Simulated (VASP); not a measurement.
# MgO (Periclase): quasiparticle gap under strain, part 3 of 4

How does the quasiparticle gap of MgO (Periclase) follow strain, and does the starting functional get the slope right? The cell is of the rock-salt type, one of the forms listed for this formula. The start is a cell from a database of measured crystal structures.

VASP 6.6.1, plane waves and PAW; the level of theory is named at each step.

So far, quasiparticle gap on the mesh (eV): step 4 (G0W0) 7.20. Also gap on the k-mesh (eV): step 3 (empty bands) 4.69; step 5 (ground state of a strained cell, scale 0.94) 5.31.

The database entry behind the starting cell differs from later determinations by our own check (about 0.1 % long), so it need not match the best structure at ambient conditions.

**7. G0W0, scale 0.94**

This step: G0W0 on PBE; plane waves and PAW (Mg_GW, O_GW) (VASP 6.6.1).

G0W0 on the strained cell, with unchanged settings.

Contents of INCAR:

```
SYSTEM = MgO
PREC = Accurate
ENCUT = 440
ISMEAR = 0
SIGMA = 0.01
LREAL = .FALSE.
GGA = PE
NBANDS = 80
ALGO = EVGW0
NELMGW = 1
ENCUTGW = 150
NOMEGA = 48
PRECFOCK = Fast
NBANDSGW = 16
LWAVE = .FALSE.
LCHARG = .FALSE.
```

Contents of POSCAR:

```
MgO
1.0
    0.0000000000      2.0654573102      2.0654573102
    2.0654573102      0.0000000000      2.0654573102
    2.0654573102      2.0654573102      0.0000000000
Mg O
1 1
Direct
    0.0000000000      0.0000000000      0.0000000000
    0.5000000000      0.5000000000      0.5000000000
```

Contents of KPOINTS:

```
Automatic mesh
0
Gamma
8 8 8
0 0 0
```

PAW data sets: Mg_GW and O_GW (PBE family, release 64).

The run is started by

```console
> mpirun -np 8 vasp_std
```

What it wrote:

```text
[banner, memory and clock lines left out]
running    8 mpi-ranks, on    1 nodes
[...]
[... a notice as in an earlier step ...]

 [... a notice as in an earlier step ...]

 LDA part: xc-table for (Slater+PW92), standard interpolation
 found WAVECAR, reading the header
 POSCAR, INCAR and KPOINTS ok, starting setup
[...]
reading WAVECAR
 the WAVECAR file was read successfully
 initial charge from wavefunction
 available memory per node:     31.90 GB, setting MAXMEM to     32663

 The Fermi energy was updated, please check that it is located mid-gap
 values below the HOMO (VB) or above the LUMO (CB) will cause erroneous energies
 E-fermi :   6.2975

 calculate exact exchange contribution
 the WAVEDER file was read successfully
energies w=
    0.000    0.000    0.834    0.000    1.665    0.000    2.489    0.000
    3.303    0.000    4.106    0.000    4.896    0.000    5.672    0.000
    6.433    0.000    7.180    0.000    7.914    0.000    8.636    0.000
[...]
total number of BLAS operations       1086.97 Gflops
NQ=  25    0.5000    0.3750    0.1250,
|.........|.........|.........|.........|.........|.........|.........|.........
 performed      27189000 updates of chi_q(r,r)
 total number of BLAS operations       1154.20 Gflops
NQ=  26   -0.3750    0.3750    0.1250,
|.........|.........|.........|.........|.........|.........|.........|.........
 performed      28811000 updates of chi_q(r,r)
 total number of BLAS operations       1227.19 Gflops
NQ=  27   -0.2500    0.3750    0.1250,
|.........|.........|.........|.........|.........|.........|.........|.........
 performed      30028000 updates of chi_q(r,r)
 total number of BLAS operations       1283.45 Gflops
NQ=  28   -0.3750    0.5000    0.1250,
|.........|.........|.........|.........|.........|.........|.........|.........
 performed      31050000 updates of chi_q(r,r)
 total number of BLAS operations       1325.88 Gflops
NQ=  29   -0.2500    0.5000    0.2500,
|.........|.........|.........|.........|.........|.........|.........|.........
 performed      31781000 updates of chi_q(r,r)
 total number of BLAS operations       1352.92 Gflops
 resolving degeneracies of screened two electron integrals

 calculate QP shifts <psi_nk| G(iteration)W_0 |psi_nk>: iteration 1
 entering main loop
```

Wall time 2.3 min (8 MPI ranks of AMD EPYC 9R14 (Zen 4), shared host); peak memory 1.7 GiB; 18 min of CPU time.

OUTCAR, selected parts (step 7):

```text
 QP shifts <psi_nk| G(iteration)W_0 |psi_nk>: iteration 1
 for sc-GW calculations column KS-energies equals QP-energies in previous step
 and V_xc(KS)=  KS-energies - (<T + V_ion + V_H > + <T+V_H+V_ion>^1  + <V_x>^1)
 k-point   1 :       0.0000    0.0000    0.0000
  band No.  KS-energies  QP-energies   sigma(KS)   V_xc(KS)     V^pw_x(r,r')   Z            occupation Imag(sigma)
      1     -13.9384     -16.2469     -21.3922     -18.0928     -29.9490       0.6997       2.0000       1.1534
      2       3.6425       2.2717     -21.6073     -19.8786     -25.4185       0.7930       2.0000       0.1029
      3       3.6425       2.2717     -21.6073     -19.8786     -25.4185       0.7930       2.0000       0.1029
      4       3.6425       2.2717     -21.6073     -19.8786     -25.4185       0.7930       2.0000       0.1029
      5       8.9525      10.2567     -10.9926     -12.5349      -7.6505       0.8456       0.0000      -0.0558
      6      19.7747      21.0949      -7.6908      -9.2669      -3.2160       0.8377       0.0000      -0.1144
      7      19.7747      21.0949      -7.6908      -9.2669      -3.2160       0.8377       0.0000      -0.1144
      8      19.7747      21.0949      -7.6908      -9.2669      -3.2160       0.8377       0.0000      -0.1144
    ...

[... 2 parts as in an earlier step ...]

[... 1 further part left out ...]
[key lines of the parts left out:]
E-fermi :   6.2975
```

The gap is now 7.985 eV, +780 meV against the unstrained cell.

**8. Ground state of a strained cell, scale 0.97**

This step: PBE; plane waves and PAW (Mg_GW, O_GW) (VASP 6.6.1).

The volume is scaled by 0.97, at the same cutoff, mesh and band count, and the chain is run again.

Contents of INCAR:

```
SYSTEM = MgO
PREC = Accurate
ENCUT = 440
EDIFF = 1E-08
NELM = 100
ISMEAR = 0
SIGMA = 0.01
LREAL = .FALSE.
ALGO = Normal
GGA = PE
NBANDS = 10
LORBIT = 11
LWAVE = .TRUE.
LCHARG = .FALSE.
KPAR = 8
```

Contents of POSCAR:

```
MgO
1.0
    0.0000000000      2.0872005640      2.0872005640
    2.0872005640      0.0000000000      2.0872005640
    2.0872005640      2.0872005640      0.0000000000
Mg O
1 1
Direct
    0.0000000000      0.0000000000      0.0000000000
    0.5000000000      0.5000000000      0.5000000000
```

KPOINTS is that of step 7.

The run is started by

```console
> mpirun -np 8 vasp_std
```

What it wrote:

```text
[... set-up lines as in an earlier step ...]
 entering main loop
       N       E                     dE             d eps       ncg     rms          rms(c)
DAV:   1     0.279806286686E+02    0.27981E+02   -0.50009E+03   668   0.688E+02
DAV:   2    -0.123392995600E+02   -0.40320E+02   -0.38491E+02   628   0.209E+02
DAV:   3    -0.134550327114E+02   -0.11157E+01   -0.11141E+01   776   0.307E+01
DAV:   4    -0.134620257479E+02   -0.69930E-02   -0.69920E-02   696   0.257E+00
[...]
DAV:  13    -0.118985866586E+02    0.79823E-07   -0.20096E-07   782   0.509E-03    0.688E-05
DAV:  14    -0.118985866375E+02    0.21106E-07   -0.89080E-10   384   0.376E-04    0.297E-05
DAV:  15    -0.118985866335E+02    0.39064E-08   -0.24322E-10   372   0.246E-04
   1 F= -.11898587E+02 E0= -.11898587E+02  d E =-.561683E-96
 writing wavefunctions
```

Wall time 1.6 s (8 MPI ranks); peak memory 0.77 GiB; 7.7 s of CPU time.

Parts of OUTCAR (step 8):

```text
  Total        0.5600139      0.5600139      0.5600139     -0.0000000     -0.0000000      0.0000000
  in kB       49.3385988     49.3385988     49.3385988     -0.0000000     -0.0000000      0.0000000
  external PRESSURE =      49.3385988 kB  Pullay stress =       0.0000000 kB

 POSITION                                       TOTAL-FORCE (eV/Angst)
 -----------------------------------------------------------------------------------
      0.00000      0.00000      0.00000        -0.000000      0.000000     -0.000000
      2.08720      2.08720      2.08720         0.000000     -0.000000      0.000000
 -----------------------------------------------------------------------------------
    total drift:                                0.000000      0.000000      0.000000

  FREE ENERGIE OF THE ION-ELECTRON SYSTEM (eV)
  ---------------------------------------------------
  free  energy   TOTEN  =       -11.8985866335 eV

  energy  without entropy=      -11.8985866335  energy(sigma->0) =      -11.89858663

[... 1 part as in an earlier step ...]

[... 2 further parts left out ...]
[key lines of the parts left out:]
E-fermi :   3.5445
```

The run ends at a pressure of 4.93 GPa.

**9. Empty bands, scale 0.97**

The empty bands are made again, for the run that follows.

Contents of INCAR:

```
SYSTEM = MgO
PREC = Accurate
ENCUT = 440
ISMEAR = 0
SIGMA = 0.01
LREAL = .FALSE.
GGA = PE
NBANDS = 80
ALGO = Exact
NELM = 1
LWAVE = .TRUE.
LCHARG = .FALSE.
LOPTICS = .TRUE.
NEDOS = 1000
CSHIFT = 0.1
```

POSCAR is that of step 8.

KPOINTS is that of step 8.

The run is started by

```console
> mpirun -np 8 vasp_std
```

What it wrote:

```text
[... set-up lines as in an earlier step ...]
 entering main loop
       N       E                     dE             d eps       ncg     rms          rms(c)
DIA:   1    -0.118985866318E+02   -0.11899E+02    0.00000E+00     0   0.000E+00
   1 F= -.11898587E+02 E0= -.11898587E+02  d E =-.158833E-27
 writing wavefunctions
 optical routines
 imaginary and real dielectric function
 recalculating local potential from charge density
 direction            1
 direction            2
 direction            3
```

It took 2.8 s on 8 MPI ranks; peak memory 0.72 GiB.

From OUTCAR (step 9):

```text
  Total        0.5599301      0.5599301      0.5599301     -0.0000000     -0.0000000      0.0000000
  in kB       49.3312178     49.3312178     49.3312178     -0.0000000     -0.0000000      0.0000000
  external PRESSURE =      49.3312178 kB  Pullay stress =       0.0000000 kB

 POSITION                                       TOTAL-FORCE (eV/Angst)
 -----------------------------------------------------------------------------------
      0.00000      0.00000      0.00000        -0.000000     -0.000000     -0.000000
      2.08720      2.08720      2.08720         0.000000      0.000000      0.000000
 -----------------------------------------------------------------------------------
    total drift:                                0.000000      0.000000      0.000000

  FREE ENERGIE OF THE ION-ELECTRON SYSTEM (eV)
  ---------------------------------------------------
  free  energy   TOTEN  =       -11.8985866318 eV

  energy  without entropy=      -11.8985866318  energy(sigma->0) =      -11.89858663

[... 2 parts as in an earlier step ...]

[... 1 further part left out ...]
[key lines of the parts left out:]
E-fermi :   3.4724
```

**10. G0W0, scale 0.97**

This step: G0W0 on PBE; plane waves and PAW (Mg_GW, O_GW) (VASP 6.6.1).

Contents of INCAR:

```
SYSTEM = MgO
PREC = Accurate
ENCUT = 440
ISMEAR = 0
SIGMA = 0.01
LREAL = .FALSE.
GGA = PE
NBANDS = 80
ALGO = EVGW0
NELMGW = 1
ENCUTGW = 150
NOMEGA = 48
PRECFOCK = Fast
NBANDSGW = 16
LWAVE = .FALSE.
LCHARG = .FALSE.
```

POSCAR is that of step 9.

KPOINTS is that of step 9.

The run is started by

```console
> mpirun -np 8 vasp_std
```

What it wrote:

```text
[banner, memory and clock lines left out]
running    8 mpi-ranks, on    1 nodes
[...]
[... a notice as in an earlier step ...]

 [... a notice as in an earlier step ...]

 LDA part: xc-table for (Slater+PW92), standard interpolation
 found WAVECAR, reading the header
 POSCAR, INCAR and KPOINTS ok, starting setup
[...]
reading WAVECAR
 the WAVECAR file was read successfully
 initial charge from wavefunction
 available memory per node:     35.16 GB, setting MAXMEM to     36001

 The Fermi energy was updated, please check that it is located mid-gap
 values below the HOMO (VB) or above the LUMO (CB) will cause erroneous energies
 E-fermi :   5.8915

 calculate exact exchange contribution
 the WAVEDER file was read successfully
energies w=
    0.000    0.000    0.825    0.000    1.647    0.000    2.463    0.000
    3.269    0.000    4.063    0.000    4.845    0.000    5.612    0.000
    6.366    0.000    7.105    0.000    7.831    0.000    8.546    0.000
[...]
total number of BLAS operations       1170.42 Gflops
NQ=  25    0.5000    0.3750    0.1250,
|.........|.........|.........|.........|.........|.........|.........|.........
 performed      27189000 updates of chi_q(r,r)
 total number of BLAS operations       1237.65 Gflops
NQ=  26   -0.3750    0.3750    0.1250,
|.........|.........|.........|.........|.........|.........|.........|.........
 performed      28811000 updates of chi_q(r,r)
 total number of BLAS operations       1312.60 Gflops
NQ=  27   -0.2500    0.3750    0.1250,
|.........|.........|.........|.........|.........|.........|.........|.........
 performed      30028000 updates of chi_q(r,r)
 total number of BLAS operations       1371.86 Gflops
NQ=  28   -0.3750    0.5000    0.1250,
|.........|.........|.........|.........|.........|.........|.........|.........
 performed      31050000 updates of chi_q(r,r)
 total number of BLAS operations       1419.13 Gflops
NQ=  29   -0.2500    0.5000    0.2500,
|.........|.........|.........|.........|.........|.........|.........|.........
 performed      31781000 updates of chi_q(r,r)
 total number of BLAS operations       1460.41 Gflops
 resolving degeneracies of screened two electron integrals

 calculate QP shifts <psi_nk| G(iteration)W_0 |psi_nk>: iteration 1
 entering main loop
```

The job ended after 1.9 min (8 MPI ranks; peak memory 1.7 GiB; 15 min of CPU time).

Parts of OUTCAR (step 10):

```text
 QP shifts <psi_nk| G(iteration)W_0 |psi_nk>: iteration 1
 for sc-GW calculations column KS-energies equals QP-energies in previous step
 and V_xc(KS)=  KS-energies - (<T + V_ion + V_H > + <T+V_H+V_ion>^1  + <V_x>^1)
 k-point   1 :       0.0000    0.0000    0.0000
  band No.  KS-energies  QP-energies   sigma(KS)   V_xc(KS)     V^pw_x(r,r')   Z            occupation Imag(sigma)
      1     -14.0142     -16.2590     -21.3226     -18.1076     -29.9251       0.6983       2.0000       1.1673
      2       3.3992       2.0688     -21.4851     -19.7980     -25.3031       0.7886       2.0000       0.1031
      3       3.3992       2.0688     -21.4851     -19.7980     -25.3031       0.7886       2.0000       0.1031
      4       3.3992       2.0688     -21.4851     -19.7980     -25.3031       0.7886       2.0000       0.1031
      5       8.3838       9.6483     -10.8460     -12.3450      -7.5639       0.8436       0.0000      -0.0566
      6      19.3507      20.6291      -7.6115      -9.1450      -3.1446       0.8337       0.0000      -0.1197
      7      19.3507      20.6291      -7.6115      -9.1450      -3.1446       0.8337       0.0000      -0.1197
      8      19.3507      20.6291      -7.6115      -9.1450      -3.1446       0.8337       0.0000      -0.1197
    ...

[... 2 parts as in an earlier step ...]

[... 1 further part left out ...]
[key lines of the parts left out:]
E-fermi :   5.8915
```

The gap is now 7.580 eV, +375 meV against the unstrained cell.

**11. Ground state of a strained cell, scale 1.03**

This step: PBE; plane waves and PAW (Mg_GW, O_GW) (VASP 6.6.1).

The volume is scaled by 1.03, at the same cutoff, mesh and band count, and the chain is run again.

Contents of INCAR:

```
SYSTEM = MgO
PREC = Accurate
ENCUT = 440
EDIFF = 1E-08
NELM = 100
ISMEAR = 0
SIGMA = 0.01
LREAL = .FALSE.
ALGO = Normal
GGA = PE
NBANDS = 10
LORBIT = 11
LWAVE = .TRUE.
LCHARG = .FALSE.
KPAR = 8
```

Contents of POSCAR:

```
MgO
1.0
    0.0000000000      2.1293775954      2.1293775954
    2.1293775954      0.0000000000      2.1293775954
    2.1293775954      2.1293775954      0.0000000000
Mg O
1 1
Direct
    0.0000000000      0.0000000000      0.0000000000
    0.5000000000      0.5000000000      0.5000000000
```

KPOINTS is that of step 10.

The run is started by

```console
> mpirun -np 8 vasp_std
```

What it wrote:

```text
[... set-up lines as in an earlier step ...]
 entering main loop
       N       E                     dE             d eps       ncg     rms          rms(c)
DAV:   1     0.314841015405E+02    0.31484E+02   -0.48073E+03   668   0.674E+02
DAV:   2    -0.120238615283E+02   -0.43508E+02   -0.39292E+02   646   0.211E+02
DAV:   3    -0.134643522786E+02   -0.14405E+01   -0.14385E+01   758   0.329E+01
DAV:   4    -0.134750534939E+02   -0.10701E-01   -0.10701E-01   712   0.295E+00
[...]
DAV:  13    -0.119223742490E+02    0.53391E-07   -0.19167E-07   754   0.492E-03    0.827E-05
DAV:  14    -0.119223742363E+02    0.12741E-07   -0.10119E-09   398   0.415E-04    0.233E-05
DAV:  15    -0.119223742333E+02    0.29520E-08   -0.19949E-10   378   0.221E-04
   1 F= -.11922374E+02 E0= -.11922374E+02  d E =-.139373E-21
 writing wavefunctions
```

Run time: 2.2 s. Hardware: 8 MPI ranks; peak memory 0.92 GiB; 12 s of CPU time.

OUTCAR, selected parts (step 11):

```text
  Total       -0.5677241     -0.5677241     -0.5677241      0.0000000     -0.0000000      0.0000000
  in kB      -47.1042240    -47.1042240    -47.1042240      0.0000000     -0.0000000      0.0000000
  external PRESSURE =     -47.1042240 kB  Pullay stress =       0.0000000 kB

 POSITION                                       TOTAL-FORCE (eV/Angst)
 -----------------------------------------------------------------------------------
      0.00000      0.00000      0.00000        -0.000000      0.000000     -0.000000
      2.12938      2.12938      2.12938         0.000000     -0.000000      0.000000
 -----------------------------------------------------------------------------------
    total drift:                               -0.000000     -0.000000      0.000000

  FREE ENERGIE OF THE ION-ELECTRON SYSTEM (eV)
  ---------------------------------------------------
  free  energy   TOTEN  =       -11.9223742333 eV

  energy  without entropy=      -11.9223742333  energy(sigma->0) =      -11.92237423

[... 1 part as in an earlier step ...]

[... 2 further parts left out ...]
[key lines of the parts left out:]
E-fermi :   3.0050
```

The run ends at a pressure of -4.71 GPa.

**12. Empty bands, scale 1.03**

The empty bands are made again, for the run that follows.

Contents of INCAR:

```
SYSTEM = MgO
PREC = Accurate
ENCUT = 440
ISMEAR = 0
SIGMA = 0.01
LREAL = .FALSE.
GGA = PE
NBANDS = 80
ALGO = Exact
NELM = 1
LWAVE = .TRUE.
LCHARG = .FALSE.
LOPTICS = .TRUE.
NEDOS = 1000
CSHIFT = 0.1
```

POSCAR is that of step 11.

KPOINTS is that of step 11.

The run is started by

```console
> mpirun -np 8 vasp_std
```

What it wrote:

```text
[... set-up lines as in an earlier step ...]
 entering main loop
       N       E                     dE             d eps       ncg     rms          rms(c)
DIA:   1    -0.119223742324E+02   -0.11922E+02    0.00000E+00     0   0.000E+00
   1 F= -.11922374E+02 E0= -.11922374E+02  d E =-.707026E-63
 writing wavefunctions
 optical routines
 imaginary and real dielectric function
 recalculating local potential from charge density
 direction            1
 direction            2
 direction            3
```

The job ended after 3.4 s (8 MPI ranks; peak memory 0.76 GiB; 21 s of CPU time).

Parts of OUTCAR (step 12):

```text
  Total       -0.5678122     -0.5678122     -0.5678122      0.0000000     -0.0000000      0.0000000
  in kB      -47.1115378    -47.1115378    -47.1115378      0.0000000     -0.0000000      0.0000000
  external PRESSURE =     -47.1115378 kB  Pullay stress =       0.0000000 kB

 POSITION                                       TOTAL-FORCE (eV/Angst)
 -----------------------------------------------------------------------------------
      0.00000      0.00000      0.00000        -0.000000     -0.000000     -0.000000
      2.12938      2.12938      2.12938         0.000000      0.000000      0.000000
 -----------------------------------------------------------------------------------
    total drift:                               -0.000000     -0.000000      0.000000

  FREE ENERGIE OF THE ION-ELECTRON SYSTEM (eV)
  ---------------------------------------------------
  free  energy   TOTEN  =       -11.9223742324 eV

  energy  without entropy=      -11.9223742324  energy(sigma->0) =      -11.92237423

[... 2 parts as in an earlier step ...]

[... 1 further part left out ...]
[key lines of the parts left out:]
E-fermi :   3.0580
```

(Part 3 of 4 ends here.)

[Lines on the potential files, build, host, timing and source positions are cut from VASP's logs without a mark.]

[Logs are printed without paths, hosts, clocks, repeated set-up lines and the standing remarks that a program may print on its own settings, such as how far it seeks lower states.]

[Hosts, paths, dates, database ids (printed as entryN), source tags and the programs' standing remarks are cut or masked in the printed files.]

[Pressures printed for these runs are not shown converged in the cutoff: they can be off by several GPa and have the wrong sign.]

[In band tables of VASP the shares of atoms and orbitals are scaled to a sum of 1 inside the atoms' spheres.]
